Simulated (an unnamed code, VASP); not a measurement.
**TiO2 in two plane-wave programs**

Aim: how closely do two programs agree when they are given the same cell, functional and k mesh? The cell is taken from a series of runs on this material, whose earlier steps may have relaxed, scaled, displaced or heated it; both programs get it as it stands.

Program: the unnamed code. Level of theory: plane waves, with VASP 6.6.1 beside it; LDA. Results are calculated unless marked as measured.

**1. The starting structure**

Symmetry: Pbcn, No. 60, orthorhombic system. Conventional cell: a = 4.545 Å, b = 5.520 Å, c = 4.958 Å, α = 90.00°, β = 90.00°, γ = 90.00°. Nearest to Ti lie 6 O at 1.88 to 2.10 Å. Nearest to O lie 3 Ti at 1.88 to 2.10 Å. Farther neighbours and most contacts between anions are not listed.

**2. The unnamed code: single point, LDA, pair 1**

The unnamed code runs on its PAW soft_1 files.

With cell and atoms fixed, the geometry can't cause a difference; cores, projectors, grids and the points listed under the comparison can.

The input, input.yaml:

```yaml
crystal:
  lattice:
    - [4.54534955, 0.0, 0.0]
    - [0.0, 5.51961944, 0.0]
    - [0.0, 0.0, 4.9582888286]
  atoms:
    - { symbol: Ti, position: [0.5, 0.6720560514, 0.75] }
    - { symbol: Ti, position: [0.0, 0.8279439486, 0.25] }
    - { symbol: Ti, position: [0.5, 0.3279439486, 0.25] }
    - { symbol: Ti, position: [0.0, 0.1720560514, 0.75] }
    - { symbol: O, position: [0.7260665351, 0.6228938448, 0.0822482941] }
    - { symbol: O, position: [0.2260665351, 0.8771061552, 0.9177517059] }
    - { symbol: O, position: [0.7739334649, 0.8771061552, 0.5822482941] }
    - { symbol: O, position: [0.2739334649, 0.6228938448, 0.4177517059] }
    - { symbol: O, position: [0.7260665351, 0.3771061552, 0.5822482941] }
    - { symbol: O, position: [0.2260665351, 0.1228938448, 0.4177517059] }
    - { symbol: O, position: [0.7739334649, 0.1228938448, 0.0822482941] }
    - { symbol: O, position: [0.2739334649, 0.3771061552, 0.9177517059] }
kpoints:
  mp_grid: { grid: [6, 4, 6] }
  band_path:
    path:
      - [0.0, 0.0, 0.0]
      - [0.5, 0.0, 0.0]
      - [0.5, 0.5, 0.0]
      - [0.0, 0.5, 0.0]
      - [0.0, 0.0, 0.5]
      - [0.5, 0.0, 0.5]
      - [0.5, 0.5, 0.5]
      - [0.0, 0.5, 0.5]
    npoints: 1
hamiltonian:
  xc: lda
  pseudopotentials: { kind: paw, paw: { folder: soft_1 }, xc_functional: pbe }
scf:
  occupations: { method: fermi_dirac, width: 0.02 }
  n_extra_bands: 8
output:
  eigenvalues: true
  forces: true
  stress: true
```

Launch:

```sh
$ dft run input.yaml --threads 2 --pin off --max-ram 92160MiB --backend cuda --events-out ev --progress --plain --runs-dir out --devices 1 --max-vram 13GiB
```

Numbers of over 12 decimals in the logs are rounded to 6 here.

Log:

```text
scf.n_extra_bands = 8 over 48 filled bands (N_el = 96.0): the run solves 56 bands
GPUs: using 1 of 1 available (devices: 1).
Engine: dft, x86_64-unknown-linux-gnu
Pseudopotentials: kind: paw
Pseudopotential: Ti, paw, valence charge 12, recommended cutoff 420 eV (normal), soft_1/Ti.paw
Pseudopotential: O, paw, valence charge 6, recommended cutoff 420 eV (normal), soft_1/O.paw
Functional definition: SPW92
  exchange = slater_x
  correlation = pw_c
device memory: the entry about to start is reckoned to put 2.4 GiB on a device that reports 34.5 GiB free (of which the cap on the GPU budget leaves the run 13.0 GiB)
GPU FFT provider: cuFFT
GPU libraries: cuBLAS 13.8.2, cuFFT 12.4.0, cuSOLVER 12.3.4
Crystal: 12 atoms, lattice volume = 124.397 Å³
Basis set: ecut = 420 eV, 2445 PW (Γ)
Bands: 56, of which v1, the nominal top of the filled ones, is band 48 counted from 1 (47 counted from 0)
Symmetry: 8 space group operations
Space group: Pbcn (ITA 60), of the structure as read, at distance tolerance 5.0e-5 Å
k-points: 48 of 144
Non-local potential: Ti, projectors of the file, l = 0: 3, l = 1: 2, l = 2: 3, l = 3: 1
Non-local potential: O, projectors of the file, l = 0: 2, l = 1: 2, l = 2: 1
PAW form: soft (Blöchl's): semilocal exchange-correlation on the pseudo side does not see the compensation charge
PAW frozen core: Ti, regenerated for the run's functional, and the local potential with it (the file was generated under x = pbe(κ = 0.804, μ = 0.219515), c = pbe(β = 0.066725))
PAW frozen core: O, regenerated for the run's functional, and the local potential with it (the file was generated under x = pbe(κ = 0.804, μ = 0.219515), c = pbe(β = 0.066725))
PAW one-centre angular grid: Ti, 590 points (default); XC on 64 Gauss nodes
PAW one-centre angular grid: O, 110 points (default); XC on 64 Gauss nodes
Initial density: superposition of atomic densities (chi_scale 0.1, normalization cell, long waves kept (reshape's long-wave potential 0.00 eV rms))
Initial wavefunctions: pseudopotential atomic-orbital guess
GPU buffer pool allocated for 46080 grid points (all kernels)
GPU transforms: local potential and band sums: pruned to the plane-wave sphere, on 32×40×36
Functional: x = slater, c = lda
SCF iter   1: F=—  HF=-14261.117351 eV  |F-HF|=—  |Δ(HF+E_count)|=         —  Δρ=5.20e-2  dr2=2.89e0  ethr=3.10e-3  ⟨swp⟩=5.0  Hψ=8829  notcnv=0
preconditioner: auto → Resta (q_TF=auto, 2.613 Å⁻¹)  ε∞=9.4  [insulator: Δε(μ)=2.499 eV  Ē_g=9.206 eV  σ=0.020 eV  W_gap=1.00  n_scr=34 (ndim 8)  ℏωp=26.6 eV  f_vac=0.000  D(μ)=0.00/eV (n_scr^D=0)  ε∞_Penn≈9.4]
SCF iter   2: F=—  HF=-14260.917157 eV  |F-HF|=—  |Δ(HF+E_count)|=   2.00e-1  Δρ=3.14e-2  dr2=9.21e-1  ethr=3.02e-3  ⟨swp⟩=2.0  Hψ=4367  notcnv=0  defer=140
SCF iter   3: F=—  HF=-14260.783398 eV  |F-HF|=—  |Δ(HF+E_count)|=   1.34e-1  Δρ=1.27e-2  dr2=2.12e-1  ethr=9.60e-4  ⟨swp⟩=2.0  Hψ=3829  notcnv=0  defer=140
SCF iter   4: F=—  HF=-14260.742020 eV  |F-HF|=—  |Δ(HF+E_count)|=   4.14e-2  Δρ=2.87e-3  dr2=1.42e-2  ethr=2.21e-4  ⟨swp⟩=2.0  Hψ=4257  notcnv=0  defer=140
SCF iter   5: F=—  HF=-14260.741402 eV  |F-HF|=—  |Δ(HF+E_count)|=   6.17e-4  Δρ=7.97e-4  dr2=8.82e-4  ethr=1.48e-5  ⟨swp⟩=2.0  Hψ=3922  notcnv=0  defer=140
SCF iter   6: F=—  HF=-14260.740723 eV  |F-HF|=—  |Δ(HF+E_count)|=   6.79e-4  Δρ=2.17e-4  dr2=5.07e-5  ethr=9.19e-7  ⟨swp⟩=2.0  Hψ=3747  notcnv=0  defer=140
SCF iter   7: F=—  HF=-14260.741344 eV  |F-HF|=—  |Δ(HF+E_count)|=   6.21e-4  Δρ=3.12e-5  dr2=1.31e-6  ethr=5.28e-8  ⟨swp⟩=2.0  Hψ=4076  notcnv=0  defer=140
SCF iter   8: F=-14260.741344 eV  HF=-14260.741344 eV  |F-HF|=6.20e-9  |Δ(HF+E_count)|=   1.89e-7  Δρ=5.59e-6  dr2=2.84e-8  ethr=1.04e-10  ⟨swp⟩=8.3  Hψ=11690  notcnv=0
SCF 1 converged in 8 iterations: F = -14260.741344 eV  dr2 = 2.84e-8
  greatest PAW one-centre occupation: 0.998 electrons in one spin orbital (limit 2), on the Ti atom at site 3 (counted from 0), in its partial waves of l = 0
device memory: the entry about to start is reckoned to put 1.5 GiB on a device that reports 35.9 GiB free (of which the cap on the GPU budget leaves the run 13.0 GiB)
NSCF: frozen V_eff on 8 k-points
SCF converged after 8 iterations
Free energy (F): -14260.741344 eV
Harris-Foulkes:  -14260.741344 eV  (|F-HF|=6.20e-9)
Internal energy: -14260.741344 eV  (E = F + TS)
E sigma→0 (E₀):  -14260.741344 eV
Fermi energy:    9.649431 eV
--- Per-component energies (eV) ---
  E_band       = -796.777279
  E_kinetic    = 2448.271054
  E_local      = -6263.263123  (includes V_loc(G=0)·N_el)
  E_nonlocal   = 678.697945
  E_hartree    = 2340.369352
  E_xc         = -1024.191668
  E_vxc        = -1304.908136  (∫ρ·V_xc dr)
  E_paw        = -5177.607591  (= ΣΔE_a)
  E_vpaw       = -1036.312919  (= ΣTr[D̂ρ^β])
  E_aug_tail   = 0.005947  (compensation charges beyond the density's cutoff)
  E_ewald      = -7265.102435
  E_core_change = 2.079174  (= ΣΔE_core)
  E_smearing   = -0.000000  (= −TS)
  E_closure    = -0.000000  (closes the sum)
  Σ components = -14260.741344   (vs F -14260.741344, Δ=0.00e0)
--- Forces (eV/Å), atoms counted from 1 ---
  atom   1  Ti    -0.00000000     0.00523336    -0.00000000
  atom   2  Ti     0.00000000    -0.00523336    -0.00000000
  atom   3  Ti     0.00000000    -0.00523336     0.00000000
  atom   4  Ti    -0.00000000     0.00523336     0.00000000
  atom   5  O     -0.00232679     0.00099844     0.00042238
  atom   6  O     -0.00232679    -0.00099844    -0.00042238
  atom   7  O      0.00232679    -0.00099844     0.00042238
  atom   8  O      0.00232679     0.00099844    -0.00042238
  atom   9  O     -0.00232679    -0.00099844     0.00042238
  atom  10  O     -0.00232679     0.00099844    -0.00042238
  atom  11  O      0.00232679     0.00099844     0.00042238
  atom  12  O      0.00232679    -0.00099844    -0.00042238
  max |Σ_I F_I| component: 4.34e-18 eV/Å
--- Stress (GPa, compression-positive) ---
       -9.833148       0.000000       0.000000
        0.000000      -9.614601       0.000000
        0.000000       0.000000     -12.678933
  P = ⅓ Tr σ = -10.7089 GPa (-107.089 kbar)
--- Band table (eV; the first three rows and the last of 48) ---
  k-point 0: bands = [... 44 lower, 7.7682, 7.9655, 8.3938, 8.4272, 10.9526, 10.9614, 11.1037, 11.1346, ... 4 higher]
  k-point 1: bands = [... 44 lower, 7.6531, 7.9375, 8.3172, 8.3443, 11.0467, 11.0527, 11.0578, 11.1804, ... 4 higher]
  k-point 2: bands = [... 44 lower, 7.6058, 8.0786, 8.1332, 8.1953, 10.9503, 11.0132, 11.2183, 11.2483, ... 4 higher]
  k-point 47: bands = [... 44 lower, 7.5312, 7.5312, 7.5312, 7.5312, 11.3357, 11.3357, 11.3357, 11.3357, ... 4 higher]
```

Elapsed: 11 s, on 1 × NVIDIA H100 80GB HBM3 (shared by up to 6 runs) with 2 threads of AMD EPYC 7R13 (Zen 3), shared host; peak memory 0.97 GiB.

In the SCF lines HF is the Harris–Foulkes energy and dr2 the Hartree energy of the density residual, in eV; the loop may stop once dr2 is under the threshold and the program's other checks hold. Hψ counts applications of the Hamiltonian.

**3. VASP: single point, LDA, pair 1**

The same cell, functional (in two slightly different forms), mesh and smearing now go to VASP, with its own data sets.

Lines of VASP's logs that name or quote its potential files are left out.

The input, INCAR:

```
SYSTEM = TiO2
PREC = Accurate
ENCUT = 600
EDIFF = 1E-06
NELM = 120
ISMEAR = -1
SIGMA = 0.02
LREAL = .FALSE.
ALGO = Normal
GGA = PW92
NBANDS = 60
LASPH = .TRUE.
LORBIT = 11
LWAVE = .FALSE.
LCHARG = .FALSE.
ISIF = 2
GGA_COMPAT = .FALSE.
EFERMI = MIDGAP
KPAR = 2
```

The input, POSCAR:

```
TiO2
1.0
    4.5453495500      0.0000000000      0.0000000000
    0.0000000000      5.5196194400      0.0000000000
    0.0000000000      0.0000000000      4.9582888286
Ti O
4 8
Direct
    0.5000000000      0.6720560514      0.7500000000
    0.0000000000      0.8279439486      0.2500000000
    0.5000000000      0.3279439486      0.2500000000
    0.0000000000      0.1720560514      0.7500000000
    0.7260665351      0.6228938448      0.0822482941
    0.2260665351      0.8771061552      0.9177517059
    0.7739334649      0.8771061552      0.5822482941
    0.2739334649      0.6228938448      0.4177517059
    0.7260665351      0.3771061552      0.5822482941
    0.2260665351      0.1228938448      0.4177517059
    0.7739334649      0.1228938448      0.0822482941
    0.2739334649      0.3771061552      0.9177517059
```

The input, KPOINTS:

```
Automatic mesh
0
Gamma
6 4 6
0 0 0
```

The projector-augmented-wave data sets are Ti_sv and O (LDA family, release 64).

Launch:

```sh
$ mpirun -np 2 vasp_std
```

Log:

```text
[banner, memory and clock lines left out]
running    2 mpi-ranks, on    1 nodes
 distrk:  each k-point on    1 cores,    2 groups
 distr:  one band on    1 cores,    1 groups

 POSCAR found type information on POSCAR TiO
 POSCAR found :  2 types and      12 ions
|                                                                             |
|               ----> ADVICE to this user running VASP <----                  |
|                                                                             |
|     You enforced a specific xc type in the INCAR file but a different       |
|     [... a line on the potential file left out ...]
|     I HOPE YOU KNOW WHAT YOU ARE DOING!                                     |
|                                                                             |

 LDA part: xc-table for (Slater(with rela. corr.)+PW92), standard interpolation
 POSCAR, INCAR and KPOINTS ok, starting setup
 FFT: planning ... GRIDC
 FFT: planning ... GRID_SOFT
 FFT: planning ... GRID
 WAVECAR not read
 entering main loop
       N       E                     dE             d eps       ncg     rms          rms(c)
DAV:   1     0.158573470628E+04    0.15857E+04   -0.51712E+04  5768   0.210E+03
DAV:   2     0.180379056850E+03   -0.14054E+04   -0.13335E+04  5788   0.632E+02
DAV:   3    -0.127401398675E+03   -0.30778E+03   -0.29675E+03  7300   0.250E+02
DAV:   4    -0.150361008217E+03   -0.22960E+02   -0.22884E+02  8376   0.741E+01
DAV:   5    -0.151641781617E+03   -0.12808E+01   -0.12802E+01  8800   0.144E+01    0.435E+01
DAV:   6    -0.119329965059E+03    0.32312E+02   -0.20812E+02  7968   0.974E+01    0.181E+01
DAV:   7    -0.118246017920E+03    0.10839E+01   -0.36189E+01  7720   0.350E+01    0.113E+01
DAV:   8    -0.117949904005E+03    0.29611E+00   -0.82266E+00  7464   0.203E+01    0.612E+00
DAV:   9    -0.117526209802E+03    0.42369E+00   -0.26769E+00  7496   0.110E+01    0.145E+00
DAV:  10    -0.117545285358E+03   -0.19076E-01   -0.19011E-01  6900   0.247E+00    0.615E-01
DAV:  11    -0.117538136434E+03    0.71489E-02   -0.30747E-02  6584   0.871E-01    0.122E-01
DAV:  12    -0.117538501944E+03   -0.36551E-03   -0.22654E-03  7732   0.324E-01    0.183E-01
DAV:  13    -0.117538167790E+03    0.33415E-03   -0.12577E-03  7400   0.237E-01    0.260E-02
DAV:  14    -0.117538172797E+03   -0.50067E-05   -0.10977E-04  8800   0.633E-02    0.215E-02
DAV:  15    -0.117538169565E+03    0.32320E-05   -0.39111E-05  7432   0.480E-02    0.520E-03
DAV:  16    -0.117538169333E+03    0.23208E-06   -0.12487E-06  3792   0.939E-03
   1 F= -.11753817E+03 E0= -.11753817E+03  d E =0.000000E+00
```

Hardware: 2 MPI ranks of AMD EPYC 9R45 (Zen 5), shared host.

From OUTCAR (step 3):

```text
ion  position               nearest neighbor table
   1  0.500  0.672  0.750-   6 1.88   7 1.88   5 1.96   8 1.96   9 2.10  12 2.10
   2  0.000  0.828  0.250-   5 1.88   8 1.88   7 1.96   6 1.96  10 2.10  11 2.10
   3  0.500  0.328  0.250-  10 1.88  11 1.88   9 1.96  12 1.96   5 2.10   8 2.10
   4  0.000  0.172  0.750-   9 1.88  12 1.88  11 1.96  10 1.96   6 2.10   7 2.10
   5  0.726  0.623  0.082-   2 1.88   1 1.96   3 2.10
   6  0.226  0.877  0.918-   1 1.88   2 1.96   4 2.10
   7  0.774  0.877  0.582-   1 1.88   2 1.96   4 2.10
   8  0.274  0.623  0.418-   2 1.88   1 1.96   3 2.10
   9  0.726  0.377  0.582-   4 1.88   3 1.96   1 2.10
  10  0.226  0.123  0.418-   3 1.88   4 1.96   2 2.10
  11  0.774  0.123  0.082-   3 1.88   4 1.96   2 2.10
  12  0.274  0.377  0.918-   4 1.88   3 1.96   1 2.10

  LATTYP: Found a simple orthorhombic cell.
 ALAT       =     4.5453495500
 B/A-ratio  =     1.0908487398
 C/A-ratio  =     1.2143443269

 Subroutine GETGRP returns: Found  8 space group operations
 (whereof  2 operations were pure point group operations)

The static configuration has the point symmetry S_2 .
 The point group associated with its full space group is D_2h.

 Found     48 irreducible k-points:

   k-points           NKPTS =     48   k-points in BZ     NKDIM =     48   number of bands    NBANDS=     60

   dimension x,y,z NGX =    36 NGY =   48 NGZ =   40
   dimension x,y,z NGXF=    72 NGYF=   96 NGZF=   80

   ENCUT  =  600.0 eV  44.10 Ry    6.64 a.u.   9.08 11.02  9.90*2*pi/ulx,y,z

   NELECT =      96.0000    total number of electrons

 k-points in reciprocal lattice and weights: Automatic mesh
   0.00000000  0.00000000  0.00000000       0.007
   0.16666667  0.00000000  0.00000000       0.014
   0.33333333  0.00000000  0.00000000       0.014
   0.50000000  0.00000000  0.00000000       0.007
   0.00000000  0.25000000  0.00000000       0.014
   0.16666667  0.25000000  0.00000000       0.028
   0.33333333  0.25000000  0.00000000       0.028
   0.50000000  0.25000000  0.00000000       0.014
   0.00000000  0.50000000  0.00000000       0.007
[...]
0.33333333  0.50000000  0.50000000       0.014
   0.50000000  0.50000000  0.50000000       0.007

 average (electrostatic) potential at core
       1 -76.2326       2 -76.2326       3 -76.2326       4 -76.2326       5 -70.4090
       6 -70.4090       7 -70.4090       8 -70.4090       9 -70.4090      10 -70.4090
      11 -70.4090      12 -70.4090

 E-fermi :   5.4911

 k-point     1 :       0.0000    0.0000    0.0000
  band No.  band energies     occupation
    ...
     44       3.6061      2.00000
     45       3.6067      2.00000
     46       3.8028      2.00000
     47       4.2360      2.00000
     48       4.2737      2.00000
     49       6.7743      0.00000
     50       6.7794      0.00000
     51       6.9285      0.00000
     52       6.9541      0.00000
     53       7.0911      0.00000
    ...

 k-point     2 :       0.1667    0.0000    0.0000
  band No.  band energies     occupation
    ...
     44       3.4889      2.00000
     45       3.5554      2.00000
     46       3.7605      2.00000
     47       3.8378      2.00000
     48       4.1939      2.00000
     49       6.8515      0.00000
     50       6.8615      0.00000
     51       6.9501      0.00000
     52       7.0797      0.00000
     53       7.1684      0.00000
    ...

 k-point     3 :       0.3333    0.0000    0.0000
  band No.  band energies     occupation
    ...
     44       3.0394      2.00000
     45       3.4096      2.00000
     46       3.8276      2.00000
     47       3.8900      2.00000
     48       3.9872      2.00000
     49       6.9542      0.00000
     50       7.0451      0.00000
     51       7.0513      0.00000
     52       7.4446      0.00000
     53       7.5415      0.00000
    ...

  Total       -7.0984132     -7.0612805     -9.2746411      0.0000000      0.0000000      0.0000000
  in kB      -91.4247152    -90.9464600   -119.4536569      0.0000000      0.0000000      0.0000000
  external PRESSURE =    -100.6082774 kB  Pullay stress =       0.0000000 kB

  energy-cutoff  :      600.00
  volume of cell :      124.40
      direct lattice vectors                 reciprocal lattice vectors
     4.545349550  0.000000000  0.000000000     0.220005082  0.000000000  0.000000000
     0.000000000  5.519619440  0.000000000     0.000000000  0.181171911  0.000000000
     0.000000000  0.000000000  4.958288829     0.000000000  0.000000000  0.201682483

 POSITION                                       TOTAL-FORCE (eV/Angst)
 -----------------------------------------------------------------------------------
      2.27267      3.70949      3.71872        -0.000000     -0.047120      0.000000
      0.00000      4.56994      1.23957        -0.000000      0.047120      0.000000
      2.27267      1.81013      1.23957        -0.000000      0.047120      0.000000
      0.00000      0.94968      3.71872        -0.000000     -0.047120      0.000000
      3.30023      3.43814      0.40781        -0.021407     -0.033569     -0.003636
      1.02755      4.84129      4.55048        -0.021407      0.033569      0.003636
      3.51780      4.84129      2.88696         0.021407      0.033569     -0.003636
      1.24512      3.43814      2.07133         0.021407     -0.033569      0.003636
      3.30023      2.08148      2.88696        -0.021407      0.033569     -0.003636
      1.02755      0.67833      2.07133        -0.021407     -0.033569      0.003636
      3.51780      0.67833      0.40781         0.021407     -0.033569     -0.003636
      1.24512      2.08148      4.55048         0.021407      0.033569      0.003636
 -----------------------------------------------------------------------------------
    total drift:                                0.000000     -0.000000      0.000000

  FREE ENERGIE OF THE ION-ELECTRON SYSTEM (eV)
  ---------------------------------------------------
  free  energy   TOTEN  =      -117.5381693328 eV

  energy  without entropy=     -117.5381693328  energy(sigma->0) =     -117.53816933

 total charge
# of ion       s       p       d       tot
------------------------------------------
    1        2.225   6.289   1.760  10.274
    2        2.225   6.289   1.760  10.274
    3        2.225   6.289   1.760  10.274
    4        2.225   6.289   1.760  10.274
    5        1.558   3.474   0.000   5.031
    6        1.558   3.474   0.000   5.031
    7        1.558   3.474   0.000   5.031
    8        1.558   3.474   0.000   5.031
    9        1.558   3.474   0.000   5.031
   10        1.558   3.474   0.000   5.031
   11        1.558   3.474   0.000   5.031
   12        1.558   3.474   0.000   5.031
--------------------------------------------------
tot         21.362  52.945   7.039  81.346

[... 3 further parts left out ...]
```

The run ends at a pressure of -10.06 GPa, with forces up to 0.047 eV/Å.

**4. Comparison**

Known differences besides the potentials themselves: the cutoff is 420 eV in the unnamed code and 600 eV in VASP; VASP's log shows a relativistic correction to its local exchange, the unnamed code's none. Total energies have different zeros and are not compared.

Both answers:

```csv
quantity,unnamed code,VASP,difference
pressure (GPa),-10.71,-10.06,-0.65
gap on the k mesh (eV),2.459,2.435,+0.024
```

Forces on 7 of the 12 atoms, those with the largest forces and the largest differences (eV/Å; atoms numbered as in POSCAR):

```csv
atom,"unnamed code x, y, z","VASP x, y, z"
Ti1,"0.000, 0.005, 0.000","0.000, -0.047, 0.000"
Ti2,"0.000, -0.005, 0.000","0.000, 0.047, 0.000"
Ti3,"0.000, -0.005, 0.000","0.000, 0.047, 0.000"
Ti4,"0.000, 0.005, 0.000","0.000, -0.047, 0.000"
O5,"-0.002, 0.001, 0.000","-0.021, -0.034, -0.004"
O6,"-0.002, -0.001, 0.000","-0.021, 0.034, 0.004"
O7,"0.002, -0.001, 0.000","0.021, 0.034, -0.004"
```

The forces differ by 26 meV/Å r.m.s., where the r.m.s. force is 0.002 eV/Å in the unnamed code and 0.025 eV/Å in VASP: the atoms lie near their places of rest in the unnamed code, so a percentage would say little (all taken over all components). A gap on the mesh is an upper bound, since the band edges may lie between its points.

(Part 1 of 2 ends here.)

[Lines on the potential files, build, host, timing and source positions are cut from VASP's logs without a mark.]

[Logs are printed without paths, hosts, clocks, repeated set-up lines and the standing remarks that a program may print on its own settings, such as how far it seeks lower states.]

[Hosts, paths, dates, database ids (printed as entryN), source tags and the programs' standing remarks are cut or masked in the printed files.]

[VASP runs that did not converge can be left out without a line of their own.]
